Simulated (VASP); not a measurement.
# HfNi (Cmcm) in VASP: single point with PBEsol

Aim: the single point of HfNi with PBEsol.

All numbers are computed with VASP 6.6.1; they aren't measurements. Logs are shortened: lines on timing, memory, paths and dates and some standing lists are left out, and cuts for length are marked.

## 1. The cell of the first run

It takes space group Cmcm (No. 63, orthorhombic). Conventional cell: a = 3.202 Å, b = 9.834 Å, c = 4.035 Å, α = 90.00°, β = 90.00°, γ = 90.00°. Hf (site symmetry m2m) has 7 Ni at 2.63 to 2.72 Å and 8 Hf at 3.20 to 3.40 Å within 3.5 Å. Within 3.4 Å of Ni (site symmetry m2m) lie 4 Ni at 2.61 to 3.20 Å and 7 Hf at 2.63 to 2.72 Å.

## 2. Single point, PBEsol

Contents of INCAR:

```
ALGO = Normal
EDIFF = 1E-6
ENCUT = 520
GGA = PS
ISIF = 2
ISMEAR = -1
LASPH = T
LCHARG = F
LREAL = F
LWAVE = F
NBANDS = 28
NELM = 100
PREC = Accurate
SIGMA = 0.08
```

Contents of KPOINTS:

```
k-points
0
Gamma
  9 9 7
```

Contents of POSCAR:

```
HfNi
1.0
    1.6009300600     -4.9169400600      0.0000000000
    1.6009300600      4.9169400600      0.0000000000
    0.0000000000      0.0000000000      4.0348934400
Hf Ni
2 2
Direct
    0.8610144000      0.1389856000      0.7500000000
    0.1389856000      0.8610144000      0.2500000000
    0.5842545100      0.4157454900      0.7500000000
    0.4157454900      0.5842545100      0.2500000000
```

Potentials or basis: VASP PAW PBE potentials, release 64 (Hf_pv, Ni).

Started as:

```console
> cat potpaw_PBE.64/Hf_pv/POTCAR potpaw_PBE.64/Ni/POTCAR > POTCAR
> mpirun -np 1 vasp_std > vasp.out
```

OUTCAR:

```text
EDIFF = 1E-6
   ENCUT = 520
   GGA = PS
   ISIF = 2
   ISMEAR = -1
   LASPH = T
   LREAL = F
   NELM = 100
   PREC = Accurate

 ion  position               nearest neighbor table
   1  0.861  0.139  0.750-   4 2.63   4 2.63   4 2.63   4 2.63   3 2.72   3 2.72   3 2.72   2 3.38
                             2 3.38   2 3.38   2 3.38   2 3.40   2 3.40
   2  0.139  0.861  0.250-   3 2.63   3 2.63   3 2.63   3 2.63   4 2.72   4 2.72   4 2.72   1 3.38
                             1 3.38   1 3.38   1 3.38   1 3.40   1 3.40
   3  0.584  0.416  0.750-   4 2.61   4 2.61   2 2.63   2 2.63   2 2.63   2 2.63   1 2.72   1 2.72
                             1 2.72
   4  0.416  0.584  0.250-   3 2.61   3 2.61   1 2.63   1 2.63   1 2.63   1 2.63   2 2.72   2 2.72
                             2 2.72

  LATTYP: Found a base centered orthorhombic cell.
 ALAT       =     3.2018601200
 B/A-ratio  =     3.0713022279
 C/A-ratio  =     1.2601716780

  Lattice vectors:

 A1 = (   1.6009300600,  -4.9169400600,   0.0000000000)
 A2 = (   1.6009300600,   4.9169400600,   0.0000000000)
 A3 = (   0.0000000000,   0.0000000000,   4.0348934400)

Analysis of symmetry for initial positions (statically):
=====================================================================
 Subroutine PRICEL returns:
 Original cell was already a primitive cell.

 Routine SETGRP: Setting up the symmetry group for a
 base centered orthorhombic supercell.

 Subroutine GETGRP returns: Found  8 space group operations
 (whereof  4 operations were pure point group operations)
 out of a pool of  8 trial point group operations.

The static configuration has the point symmetry C_2h.
 The point group associated with its full space group is D_2h.

Analysis of symmetry for dynamics (positions and initial velocities):
=====================================================================
 Subroutine PRICEL returns:
 Original cell was already a primitive cell.

 Routine SETGRP: Setting up the symmetry group for a
 base centered orthorhombic supercell.

 Subroutine GETGRP returns: Found  8 space group operations
 (whereof  4 operations were pure point group operations)
 out of a pool of  8 trial point group operations.

The dynamic configuration has the point symmetry C_2h.
 The point group associated with its full space group is D_2h.

 Subroutine INISYM returns: Found  8 space group operations
 (whereof  4 operations are pure point group operations),
 and found     1 'primitive' translations

----------------------------------------------------------------------------------------

                                     Primitive cell

  volume of cell :      63.5228

  direct lattice vectors                    reciprocal lattice vectors
     1.600930060 -4.916940060  0.000000000     0.312318453 -0.101689261  0.000000000
     1.600930060  4.916940060  0.000000000     0.312318453  0.101689261  0.000000000
     0.000000000  0.000000000  4.034893440     0.000000000  0.000000000  0.247838020

  length of vectors
     5.171003443  5.171003443  4.034893440     0.328456271  0.328456271  0.247838020

  position of ions in fractional coordinates (direct lattice)
     0.861014400  0.138985600  0.750000000
     0.138985600  0.861014400  0.250000000
     0.584254510  0.415745490  0.750000000
     0.415745490  0.584254510  0.250000000

  ion indices of the primitive-cell ions
   primitive index   ion index
                 1           1
                 2           2
                 3           3
                 4           4

----------------------------------------------------------------------------------------

 KPOINTS: k-points

Automatic generation of k-mesh.
 Grid dimensions read from file:
 generate k-points for:    9    9    7

 Generating k-lattice:

  Cartesian coordinates                     Fractional coordinates (reciprocal lattice)
     0.034702050 -0.011298807  0.000000000     0.111111111 -0.000000000  0.000000000
     0.034702050  0.011298807  0.000000000    -0.000000000  0.111111111  0.000000000
     0.000000000  0.000000000  0.035405431     0.000000000  0.000000000  0.142857143

  Length of vectors
     0.036495141  0.036495141  0.035405431

  Shift w.r.t. Gamma in fractional coordinates (k-lattice)
     0.000000000  0.000000000  0.000000000

 Subroutine IBZKPT returns following result:
 ===========================================

 Found    100 irreducible k-points:

 Following reciprocal coordinates:
            Coordinates               Weight
  0.000000  0.000000  0.000000      1.000000
  0.111111 -0.000000  0.000000      4.000000
  0.222222  0.000000  0.000000      4.000000
  0.333333  0.000000  0.000000      4.000000
  0.444444  0.000000  0.000000      4.000000
  0.111111  0.111111  0.000000      2.000000
[... 16 lines left out ...]
 -0.333333  0.333333  0.000000      2.000000
  0.444444  0.444444  0.000000      2.000000
 [... further k-points ...]
   k-points           NKPTS =    100   k-points in BZ     NKDIM =    100   number of bands    NBANDS=     28
   number of dos      NEDOS =    301   number of ions     NIONS =      4
   total plane-waves  NPLWV =  48000
   dimension x,y,z NGX =    40 NGY =   40 NGZ =   30
   dimension x,y,z NGXF=    80 NGYF=   80 NGZF=   60
   ions per type =               2   2
   NGX,Y,Z   is equivalent  to a cutoff of  12.86, 12.86, 12.36 a.u.
   NGXF,Y,Z  is equivalent  to a cutoff of  25.72, 25.72, 24.72 a.u.
 SYSTEM =  unknown system
   PREC   = accura    normal or accurate (medium, high low for compatibility)
   ISTART =      0    job   : 0-new  1-cont  2-samecut
   ICHARG =      2    charge: 1-file 2-atom 10-const
   ISPIN  =      1    spin polarized calculation?
   LNONCOLLINEAR =      F non collinear calculations
   LSORBIT =      F    spin-orbit coupling
   LASPH  =      T    aspherical Exc in radial PAW
   ENCUT  =  520.0 eV  38.22 Ry    6.18 a.u.   9.61  9.61  7.50*2*pi/ulx,y,z
   NELM   =    100;   NELMIN=  2; NELMDL= -5     # of ELM steps
   EDIFF  = 0.1E-05   stopping-criterion for ELM
   LREAL  =      F    real-space projection
   EDIFFG = 0.1E-04   stopping-criterion for IOM
   NSW    =      0    number of steps for IOM
   IBRION =     -1    ionic relax: 0-MD 1-quasi-New 2-CG
   NFREE  =      0    steps in history (QN), initial steepest desc. (CG)
   ISIF   =      2    stress and relaxation
   ISYM   =      2    0-nonsym 1-usesym 2-fastsym
   POTIM  = 0.5000    time-step for ionic-motion
   TEBEG  =    0.0;   TEEND  =   0.0 temperature during run
   PSTRESS=    0.0 pullay stress
   NELECT =      40.0000    total number of electrons
   NUPDOWN=      -1.0000    fix difference up-down
   EMIN   =  10.00;   EMAX   =-10.00  energy-range for DOS
   EFERMI =   0.00;   METHOD = LEGACY
   ISMEAR =    -1;   SIGMA  =   0.08  broadening in eV -4-tet -1-fermi 0-gaus
   EFERMI_NEDOS =   21; number of points for ismear=-14 and -15
   IALGO  =     38    algorithm
   IMIX   =      4    mixing-type and parameters
     AMIX     =   0.40;   BMIX     =  1.00
     AMIX_MAG =   1.60;   BMIX_MAG =  1.00
  volume/ion in A,a.u.               =      15.88       107.17
  Fermi-wavevector in a.u.,A,eV,Ry     =   1.403196  2.651656 26.789319  1.968959
  Thomas-Fermi vector in A             =   2.525882
   LORBIT       =      0    0 simple, 1 ext, 2 COOP (PROOUT), +10 PAW based schemes
   GGA     = PS    functional components
   LHFCALC =     F    Hartree Fock is set to
   AEXX    =    0.0000 exact exchange contribution
   IVDW    =     0    specifies the selected vdW correction
   LEPSILON=     F    determine dielectric tensor
   LRPA    =     F    only Hartree local field effects (RPA)
 non-spin polarized calculation
  energy-cutoff  :      520.00
  volume of cell :       63.52
 maximum number of plane-waves:      1729
   NGX = 19   NGY = 19   NGZ = 15

 number of electron      40.0000003 magnetization

 Free energy of the ion-electron system (eV)
  ---------------------------------------------------
  ext. energy  EPLUGINS =         0.00000000
  ---------------------------------------------------
  free energy    TOTEN  =       -35.40097297 eV

  energy without entropy =      -35.34583669  energy(sigma->0) =      -35.37340483

 E-fermi :   6.6380     XC(G=0): -12.2843

 val. band max:        6.6288766497   @ k =   0.4444   0.2222   0.0000
 cond. band min:       6.6394142749   @ k =  -0.2222   0.2222   0.2857
 fundamental gap:      0.0105376253
 Fermi energy:         6.6380257720

 k-point     1 :       0.0000    0.0000    0.0000
  band No.  band energies     occupation
      1     -24.0099      2.00000
      2     -23.9826      2.00000
      3     -23.7819      2.00000
      4     -23.7218      2.00000
      5     -23.7009      2.00000
      6     -23.6703      2.00000
[... 20 lines left out ...]
     27      10.9591      0.00000
     28      11.4667      0.00000

 k-point     2 :       0.1111   -0.0000    0.0000
  band No.  band energies     occupation
      1     -23.9996      2.00000
      2     -23.9733      2.00000
      3     -23.7832      2.00000
      4     -23.7783      2.00000
      5     -23.7195      2.00000
      6     -23.6934      2.00000
[... 20 lines left out ...]
     27      10.8440      0.00000
     28      11.9091      0.00000

 k-point     3 :       0.2222    0.0000    0.0000
  band No.  band energies     occupation
      1     -23.9804      2.00000
      2     -23.9479      2.00000
      3     -23.8988      2.00000
      4     -23.8322      2.00000
      5     -23.7881      2.00000
      6     -23.6982      2.00000
[... 20 lines left out ...]
     27      10.5569      0.00000
     28      11.9821      0.00000

 k-point     4 :       0.3333    0.0000    0.0000
  band No.  band energies     occupation
      1     -24.0322      2.00000
      2     -24.0249      2.00000
      3     -23.9143      2.00000
      4     -23.8827      2.00000
      5     -23.7984      2.00000
      6     -23.7119      2.00000
[... 20 lines left out ...]
     27      11.2545      0.00000
     28      11.5617      0.00000

 k-point     5 :       0.4444    0.0000    0.0000
  band No.  band energies     occupation
      1     -24.1189      2.00000
      2     -24.0981      2.00000
      3     -23.8857      2.00000
      4     -23.8620      2.00000
      5     -23.8118      2.00000
      6     -23.7270      2.00000
[... 20 lines left out ...]
     27      11.0955      0.00000
     28      12.4375      0.00000

 k-point     6 :       0.1111    0.1111    0.0000
  band No.  band energies     occupation
      1     -23.9869      2.00000
      2     -23.9527      2.00000
      3     -23.8936      2.00000
      4     -23.8374      2.00000
      5     -23.7831      2.00000
      6     -23.6901      2.00000
[... 463 lines left out ...]
      5     -23.8124      2.00000
      6     -23.7783      2.00000
[... 20 lines left out ...]
     27      10.5942      0.00000
     28      10.6378      0.00000

 k-point    22 :      -0.4444    0.3333    0.0000
  band No.  band energies     occupation
      1     -23.9229      2.00000
      2     -23.9140      2.00000
      3     -23.8352      2.00000
      4     -23.8262      2.00000
      5     -23.7646      2.00000
      6     -23.7001      2.00000
[... 20 lines left out ...]
     27      10.9641      0.00000
     28      11.1622      0.00000

 k-point    23 :      -0.3333    0.3333    0.0000
  band No.  band energies     occupation
      1     -23.9416      2.00000
      2     -23.9401      2.00000
      3     -23.8244      2.00000
      4     -23.7848      2.00000
      5     -23.7351      2.00000
      6     -23.6562      2.00000
[... 20 lines left out ...]
     27      10.9720      0.00000
     28      11.8202      0.00000

 k-point    24 :       0.4444    0.4444    0.0000
  band No.  band energies     occupation
      1     -23.9100      2.00000
      2     -23.8696      2.00000
      3     -23.8664      2.00000
      4     -23.8483      2.00000
      5     -23.7726      2.00000
      6     -23.6981      2.00000
[... 20 lines left out ...]
     27      11.1379      0.00000
     28      11.3453      0.00000

 [... further k-points ...]

------------------------ aborting loop because EDIFF is reached ----------------------------------------

  FORCE on cell =-STRESS in cart. coord.  units (eV):
  Direction    XX          YY          ZZ          XY          YZ          ZX
  --------------------------------------------------------------------------------------
  -------------------------------------------------------------------------------------
  Total       -0.6336831     -1.3953553     -0.9328021      0.0000000     -0.0000000      0.0000000
  in kB      -15.9828191    -35.1937913    -23.5272272      0.0000000     -0.0000000      0.0000000
  external PRESSURE =     -24.9012792 kB  Pullay stress =       0.0000000 kB

 VOLUME and BASIS-vectors are now :
 -----------------------------------------------------------------------------
  energy-cutoff  :      520.00
  volume of cell :       63.52
      direct lattice vectors                 reciprocal lattice vectors
     1.600930060 -4.916940060  0.000000000     0.312318453 -0.101689261  0.000000000
     1.600930060  4.916940060  0.000000000     0.312318453  0.101689261  0.000000000
     0.000000000  0.000000000  4.034893440     0.000000000  0.000000000  0.247838020

 POSITION                                       TOTAL-FORCE (eV/Angst)
 -----------------------------------------------------------------------------------
      1.60093     -3.55017      3.02617         0.000000      0.055038      0.000000
      1.60093      3.55017      1.00872         0.000000     -0.055038      0.000000
      1.60093     -0.82855      3.02617         0.000000      0.064888      0.000000
      1.60093      0.82855      1.00872         0.000000     -0.064888     -0.000000
 -----------------------------------------------------------------------------------
    total drift:                                0.000000      0.000000     -0.000000

  FREE ENERGIE OF THE ION-ELECTRON SYSTEM (eV)
  ---------------------------------------------------
  free  energy   TOTEN  =       -35.4009729668 eV

  energy  without entropy=      -35.3458366935  energy(sigma->0) =      -35.37340483
```

It took 2.2 min on 1 thread of Intel Xeon Platinum 8559C (Emerald Rapids), shared host; peak memory 0.32 GiB.

What came out:

* Free energy: -35.4010 eV
* Pressure: -2.5 GPa
* Largest force: 0.065 eV/Å
* Band gap on the k mesh: zero (band 20 reaches 7.14 eV, above the bottom of band 21 at 6.23 eV)

Forces in eV/Å, atoms in the order of the input:
```
Hf   0.000  0.055  0.000
Hf   0.000 -0.055  0.000
Ni   0.000  0.065  0.000
Ni   0.000 -0.065  0.000
```

Stress tensor (GPa, compression positive):
```
-1.60  0.00  0.00
 0.00 -3.52  0.00
 0.00  0.00 -2.35
```

Caveat: the PAW data sets were made with another functional, which shifts forces and pressure a little; spin-orbit coupling is left out, which moves the levels of the heavy elements.
